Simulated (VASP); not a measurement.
# KCaF₃ in VASP 6.6.1, single-point calculation

INCAR

```
LWAVE = .FALSE.
EDIFF = 1E-7
NSW = 0
LREAL = .FALSE.
LASPH = .TRUE.
PREC = Accurate
MAXMIX = 10
ENCUT = 520
LCHARG = .FALSE.
NBANDS = 28
ISIF = 2
SIGMA = 0.02
NELM = 80
GGA = PE
ISMEAR = -1
IBRION = -1
```

KPOINTS

```
KPOINTS created by Atomic Simulation Environment
0
Gamma
6 6 6
0 0 0
```

POSCAR

```
K  Ca F
 1.0000000000000000
     4.4160245713000004    0.0000000000000000    0.0000000000000000
     0.0000000000000000    4.4160245713000004    0.0000000000000000
     0.0000000000000000    0.0000000000000000    4.2446828180000002
 K   Ca  F
   1   1   3
Cartesian
  2.2080122856499997  2.2080122856499997  2.1223414090000001
  0.0000000000000000  0.0000000000000000  0.0000000000000000
  0.0000000000000000  2.2080122856499997  0.0000000000000000
  0.0000000000000000  0.0000000000000000  2.1223414090000001
  2.2080122856499997  0.0000000000000000  0.0000000000000000
```

The recommended PBE PAW datasets give the neutral cell 40 valence electrons.

Command

```
mpirun -np 1 vasp_std
```

OSZICAR

```
N       E                     dE             d eps       ncg     rms          rms(c)
DAV:   1     0.373186893036E+03    0.37319E+03   -0.21618E+04  2240   0.140E+03
DAV:   2    -0.545228250380E+01   -0.37864E+03   -0.36997E+03  2724   0.394E+02
DAV:   3    -0.270345792006E+02   -0.21582E+02   -0.21511E+02  2992   0.962E+01
DAV:   4    -0.283645538528E+02   -0.13300E+01   -0.13280E+01  3904   0.143E+01
DAV:   5    -0.283718993556E+02   -0.73455E-02   -0.73452E-02  2868   0.136E+00    0.100E+01
DAV:   6    -0.256424135662E+02    0.27295E+01   -0.10968E+01  2512   0.190E+01    0.390E+00
DAV:   7    -0.255295226966E+02    0.11289E+00   -0.53782E-01  3404   0.493E+00    0.237E+00
DAV:   8    -0.254522100568E+02    0.77313E-01   -0.22010E-01  2944   0.406E+00    0.481E-01
DAV:   9    -0.254512062286E+02    0.10038E-02   -0.45241E-02  3280   0.144E+00    0.231E-01
DAV:  10    -0.254515546494E+02   -0.34842E-03   -0.42132E-03  3068   0.428E-01    0.100E-01
DAV:  11    -0.254515704388E+02   -0.15789E-04   -0.29888E-04  3308   0.150E-01    0.476E-02
DAV:  12    -0.254516021708E+02   -0.31732E-04   -0.74522E-05  3040   0.524E-02    0.497E-03
DAV:  13    -0.254516031981E+02   -0.10274E-05   -0.55511E-06  2952   0.160E-02    0.586E-03
DAV:  14    -0.254516026457E+02    0.55246E-06   -0.25910E-06  2820   0.994E-03    0.686E-04
DAV:  15    -0.254516026540E+02   -0.83628E-08   -0.68439E-08  2344   0.205E-03
   1 F= -.25451603E+02 E0= -.25451603E+02  d E =-.897936E-11
```

From OUTCAR

```
k-points           NKPTS =     40   k-points in BZ     NKDIM =     40   number of bands    NBANDS=     28

   NELECT =      40.0000    total number of electrons

   dimension x,y,z NGX =    36 NGY =   36 NGZ =   32
   dimension x,y,z NGXF=    72 NGYF=   72 NGZF=   64

  energy-cutoff  :      520.00
  volume of cell :       82.78
      direct lattice vectors                 reciprocal lattice vectors
     4.416024571  0.000000000  0.000000000     0.226448015  0.000000000  0.000000000
     0.000000000  4.416024571  0.000000000     0.000000000  0.226448015  0.000000000
     0.000000000  0.000000000  4.244682818     0.000000000  0.000000000  0.235588863

 k-points in reciprocal lattice and weights: KPOINTS created by Atomic Simulation Env
   0.00000000  0.00000000  0.00000000       0.005
   0.16666667  0.00000000  0.00000000       0.019
   0.33333333  0.00000000  0.00000000       0.019
   0.50000000  0.00000000  0.00000000       0.009
   0.16666667  0.16666667  0.00000000       0.019
   0.33333333  0.16666667  0.00000000       0.037
   0.50000000  0.16666667  0.00000000       0.019
   0.33333333  0.33333333  0.00000000       0.019
   ...

 E-fermi :  -1.8541

 k-point     1 :       0.0000    0.0000    0.0000
  band No.  band energies     occupation
      1     -37.2970      2.00000
      2     -28.8110      2.00000
      3     -21.6690      2.00000
      4     -21.4715      2.00000
      5     -21.4136      2.00000
      6     -18.5648      2.00000
      7     -18.4952      2.00000
      8     -18.4952      2.00000
      9     -12.2747      2.00000
     10     -12.2747      2.00000
     11     -12.2581      2.00000
     12      -3.2295      2.00000
     13      -3.2295      2.00000
     14      -3.0797      2.00000
     15      -2.7613      2.00000
     16      -2.7613      2.00000
     17      -2.6739      2.00000
     18      -2.4289      2.00000
     19      -2.4289      2.00000
     20      -2.3948      2.00000
     21       4.2069      0.00000
     22       6.7709      0.00000
     23       6.9294      0.00000
     24       6.9294      0.00000
     25       6.9538      0.00000
     26       7.0016      0.00000
     27       9.3578      0.00000
     28       9.5516      0.00000

 k-point     2 :       0.1667    0.0000    0.0000
  band No.  band energies     occupation
      1     -37.2953      2.00000
      2     -28.8099      2.00000
      3     -21.6759      2.00000
      4     -21.5747      2.00000
      5     -21.4401      2.00000
      6     -18.5633      2.00000
      7     -18.4936      2.00000
      8     -18.2844      2.00000
      9     -12.2783      2.00000
     10     -12.2727      2.00000
     11     -12.2558      2.00000
     12      -3.3129      2.00000
     13      -3.2235      2.00000
     14      -3.0722      2.00000
     15      -2.8077      2.00000
     16      -2.7984      2.00000
     17      -2.7179      2.00000
     18      -2.6914      2.00000
     19      -2.4542      2.00000
     20      -2.4160      2.00000
     21       4.5755      0.00000
     22       6.9675      0.00000
     23       7.0138      0.00000
     24       7.1197      0.00000
     25       7.1315      0.00000
     26       7.1738      0.00000
     27       9.4319      0.00000
     28       9.7174      0.00000

 ...

  Total        1.7263524      1.7263524      4.4482248      0.0000000      0.0000000      0.0000000
  in kB       33.4142582     33.4142582     86.0972158      0.0000000      0.0000000      0.0000000
  external PRESSURE =      50.9752441 kB  Pullay stress =       0.0000000 kB

 POSITION                                       TOTAL-FORCE (eV/Angst)
 -----------------------------------------------------------------------------------
      2.20801      2.20801      2.12234         0.000000      0.000000      0.000000
      0.00000      0.00000      0.00000         0.000000      0.000000      0.000000
      0.00000      2.20801      0.00000         0.000000      0.000000      0.000000
      0.00000      0.00000      2.12234         0.000000      0.000000      0.000000
      2.20801      0.00000      0.00000         0.000000      0.000000      0.000000
 -----------------------------------------------------------------------------------
    total drift:                                0.000000      0.000000     -0.000000

  FREE ENERGIE OF THE ION-ELECTRON SYSTEM (eV)
  ---------------------------------------------------
  free  energy   TOTEN  =       -25.4516026540 eV

  energy  without entropy=      -25.4516026540  energy(sigma->0) =      -25.45160265
```

It converged. Results: gap between bands v and c on the k mesh 6.51 eV; least direct gap on the k mesh 6.60 eV; pressure 5.1 GPa. Band v is the last that the valence electrons fill when counted band by band, and c is the next.

On sound settings PBE gives a gap of 6.51 eV on its mesh and a pressure of 5.1 GPa for the intended cell.

The run took about 85 s on one core of a shared host (Intel Xeon Platinum 8488C) and held 0.24 GiB at most.
